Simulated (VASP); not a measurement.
# TePd (P6_3/mmc) in VASP: single point with PBEsol

Aim: the single point of TePd with PBEsol.

Program: VASP 6.6.1. These are calculated values, not measurements. Logs are shortened: lines on timing, memory, paths and dates and some standing lists are left out, and cuts for length are marked.

## 1. The cell of the first run

The structure is hexagonal, space group P6_3/mmc (No. 194). The conventional cell has a = 4.157 Å, b = 4.157 Å, c = 5.618 Å, α = 90.00°, β = 90.00°, γ = 120.00°. Te (site symmetry -6m2) has 6 Pd at 2.78 Å and 6 Te at 3.69 Å within 3.7 Å. Within 3.7 Å of Pd (site symmetry -3m) lie 6 Te at 2.78 Å and 2 Pd at 2.81 Å.

## 2. Single point, PBEsol

POSCAR reads:

```
TePd
1.0
    4.1572262721      0.0000000000      0.0000000000
   -2.0786131361      3.6002635609      0.0000000000
    0.0000000000      0.0000000000      5.6182115279
Te Pd
2 2
Direct
    0.3333333333      0.6666666667      0.2500000000
    0.6666666667      0.3333333333      0.7500000000
    0.0000000000      0.0000000000      0.0000000000
    0.0000000000      0.0000000000      0.5000000000
```

INCAR.step1 reads:

```
  PREC = Accurate
  ENCUT = 400
  EDIFF = 1E-6
  ISMEAR = 0
  SIGMA = 0.1
  LREAL = F
  LASPH = T
  NELM = 120
  ALGO = Normal
  ISIF = 2
  LWAVE = F
  LCHARG = T
  LMAXMIX = 4
  GGA = PS
  NBANDS = 24
  GGA_COMPAT = F
  NEDOS = 2001
  LORBIT = 11
```

KPOINTS.step1 reads:

```
Automatic mesh
0
Gamma
  12 12 8
```

INCAR.step2 reads:

```
  PREC = Accurate
  ENCUT = 400
  EDIFF = 1E-6
  ISMEAR = -5
  SIGMA = 0.1
  LREAL = F
  LASPH = T
  NELM = 120
  ALGO = Normal
  ISIF = 2
  LWAVE = F
  LCHARG = F
  LMAXMIX = 4
  GGA = PS
  LORBIT = 10
  NBANDS = 24
  NEDOS = 1001
  ICHARG = 11
  GGA_COMPAT = F
```

KPOINTS.step2 reads:

```
Automatic mesh
0
Gamma
  18 18 12
```

Potentials or basis: VASP PAW PBE potentials, release 64 (Te, Pd).

Command:

```bash
> cat potpaw_PBE.64/Te/POTCAR potpaw_PBE.64/Pd/POTCAR > POTCAR
> cp INCAR.step1 INCAR
> cp KPOINTS.step1 KPOINTS
> mpirun -np 1 vasp_std > vasp.out
> cp INCAR.step2 INCAR
> cp KPOINTS.step2 KPOINTS
> mpirun -np 1 vasp_std > vasp.out
```

OUTCAR:

```text
PREC = Accurate
   ENCUT = 400
   EDIFF = 1E-6
   ISMEAR = -5
   LREAL = F
   LASPH = T
   NELM = 120
   ISIF = 2
   GGA = PS
   LORBIT = 10
   ICHARG = 11

 ion  position               nearest neighbor table
   1  0.333  0.667  0.250-   3 2.78   4 2.78   3 2.78   4 2.78   3 2.78   4 2.78
   2  0.667  0.333  0.750-   3 2.78   4 2.78   3 2.78   4 2.78   3 2.78   4 2.78
   3  0.000  0.000  0.000-   1 2.78   2 2.78   2 2.78   1 2.78   2 2.78   1 2.78   4 2.81   4 2.81

   4  0.000  0.000  0.500-   1 2.78   2 2.78   2 2.78   1 2.78   2 2.78   1 2.78   3 2.81   3 2.81

  LATTYP: Found a hexagonal cell.
 ALAT       =     4.1572262721
 C/A-ratio  =     1.3514327006

  Lattice vectors:

 A1 = (   4.1572262721,   0.0000000000,   0.0000000000)
 A2 = (  -2.0786131361,   3.6002635609,   0.0000000000)
 A3 = (   0.0000000000,   0.0000000000,   5.6182115279)

Analysis of symmetry for initial positions (statically):
=====================================================================
 Subroutine PRICEL returns:
 Original cell was already a primitive cell.

 Routine SETGRP: Setting up the symmetry group for a
 hexagonal supercell.

 Subroutine GETGRP returns: Found 24 space group operations
 (whereof 12 operations were pure point group operations)
 out of a pool of 24 trial point group operations.

The static configuration has the point symmetry D_3d.
 The point group associated with its full space group is D_6h.

Analysis of symmetry for dynamics (positions and initial velocities):
=====================================================================
 Subroutine PRICEL returns:
 Original cell was already a primitive cell.

 Routine SETGRP: Setting up the symmetry group for a
 hexagonal supercell.

 Subroutine GETGRP returns: Found 24 space group operations
 (whereof 12 operations were pure point group operations)
 out of a pool of 24 trial point group operations.

The dynamic configuration has the point symmetry D_3d.
 The point group associated with its full space group is D_6h.

 Subroutine INISYM returns: Found 24 space group operations
 (whereof 12 operations are pure point group operations),
 and found     1 'primitive' translations

----------------------------------------------------------------------------------------
[... 98 lines left out ...]
   NELM   =    120;   NELMIN=  2; NELMDL=  0     # of ELM steps
   EDIFF  = 0.1E-05   stopping-criterion for ELM
   LREAL  =      F    real-space projection
   EDIFFG = 0.1E-04   stopping-criterion for IOM
   NSW    =      0    number of steps for IOM
   IBRION =     -1    ionic relax: 0-MD 1-quasi-New 2-CG
   NFREE  =      0    steps in history (QN), initial steepest desc. (CG)
   ISIF   =      2    stress and relaxation
   ISYM   =      2    0-nonsym 1-usesym 2-fastsym
   POTIM  = 0.5000    time-step for ionic-motion
   TEBEG  =    0.0;   TEEND  =   0.0 temperature during run
   PSTRESS=    0.0 pullay stress
   NELECT =      32.0000    total number of electrons
   NUPDOWN=      -1.0000    fix difference up-down
   EMIN   =  10.00;   EMAX   =-10.00  energy-range for DOS
   EFERMI =   0.00;   METHOD = LEGACY
   ISMEAR =    -5;   SIGMA  =   0.10  broadening in eV -4-tet -1-fermi 0-gaus
   EFERMI_NEDOS =   21; number of points for ismear=-14 and -15
   IALGO  =     38    algorithm
   IMIX   =      4    mixing-type and parameters
     AMIX     =   0.40;   BMIX     =  1.00
     AMIX_MAG =   1.60;   BMIX_MAG =  1.00
  volume/ion in A,a.u.               =      21.02       141.86
  Fermi-wavevector in a.u.,A,eV,Ry     =   1.186350  2.241876 19.149195  1.407426
  Thomas-Fermi vector in A             =   2.322524
   LORBIT       =     10    0 simple, 1 ext, 2 COOP (PROOUT), +10 PAW based schemes
   GGA     = PS    functional components
   LHFCALC =     F    Hartree Fock is set to
   AEXX    =    0.0000 exact exchange contribution
   IVDW    =     0    specifies the selected vdW correction
   LEPSILON=     F    determine dielectric tensor
   LRPA    =     F    only Hartree local field effects (RPA)
 non-spin polarized calculation
 Fermi weights with tetrahedron method with Bloechl corrections
  energy-cutoff  :      400.00
  volume of cell :       84.09
 maximum number of plane-waves:      1544
 NGX is ok and might be reduce to    28

 number of electron      32.0000002 magnetization

 Free energy of the ion-electron system (eV)
  ---------------------------------------------------
  ext. energy  EPLUGINS =         0.00000000
  ---------------------------------------------------
  free energy    TOTEN  =       -20.51114420 eV

  energy without entropy =      -20.51114420  energy(sigma->0) =      -20.51114420

 E-fermi :   9.2172     XC(G=0): -11.3166

 val. band max:        9.2396771500   @ k =   0.2222   0.2222   0.0000
 cond. band min:       9.1449051581   @ k =   0.3333   0.0000   0.5000
 fundamental gap:     -0.0947719919
 Fermi energy:         9.2172239951

 k-point     1 :       0.0000    0.0000    0.0000
  band No.  band energies     occupation
      1      -4.3859      2.00000
      2      -1.9241      2.00000
      3       2.5952      2.00000
      4       3.6524      2.00000
      5       3.6524      2.00000
      6       4.5967      2.00000
[... 637 lines left out ...]
     23      17.1761      0.00000
     24      18.2864      0.00000

 [... further k-points ...]
[... 5 lines left out ...]
  --------------------------------------------------------------------------------------
  -------------------------------------------------------------------------------------
  Total       -0.1755332     -0.1755332     -0.0887363      0.0000000     -0.0000000      0.0000000
  in kB       -3.3445208     -3.3445208     -1.6907371      0.0000000     -0.0000000      0.0000000
  external PRESSURE =      -2.7932596 kB  Pullay stress =       0.0000000 kB

 VOLUME and BASIS-vectors are now :
 -----------------------------------------------------------------------------
  energy-cutoff  :      400.00
  volume of cell :       84.09
      direct lattice vectors                 reciprocal lattice vectors
     4.157226272  0.000000000  0.000000000     0.240545002  0.138878721  0.000000000
    -2.078613136  3.600263561  0.000000000     0.000000000  0.277757443  0.000000000
     0.000000000  0.000000000  5.618211528     0.000000000  0.000000000  0.177992586

 POSITION                                       TOTAL-FORCE (eV/Angst)
 -----------------------------------------------------------------------------------
     -0.00000      2.40018      1.40455        -0.000000      0.000000      0.000000
      2.07861      1.20009      4.21366         0.000000     -0.000000     -0.000000
      0.00000      0.00000      0.00000         0.000000      0.000000      0.000000
      0.00000      0.00000      2.80911         0.000000      0.000000      0.000000
 -----------------------------------------------------------------------------------
    total drift:                               -0.000000      0.000000      0.000000

  FREE ENERGIE OF THE ION-ELECTRON SYSTEM (eV)
  ---------------------------------------------------
  free  energy   TOTEN  =       -20.5111441999 eV

  energy  without entropy=      -20.5111441999  energy(sigma->0) =      -20.51114420

 total charge

# of ion       s       p       d       tot
------------------------------------------
    1        1.401   1.824   0.079   3.305
    2        1.401   1.824   0.079   3.305
    3        0.426   0.475   8.614   9.515
    4        0.426   0.475   8.614   9.515
--------------------------------------------------
tot          3.656   4.598  17.386  25.639
```

Wall time 5.5 min (1 thread of Intel Xeon Platinum 8259CL at 2.50GHz (Skylake/Cascade Lake), shared host); peak memory 0.41 GiB.

What came out:

```
Valence electrons inside the program's atomic spheres : Te 3.31; Pd 9.52
```

Caveat: the PAW data sets were made with another functional, which shifts forces and pressure a little; spin-orbit coupling is left out, which moves the levels of the heavy elements.
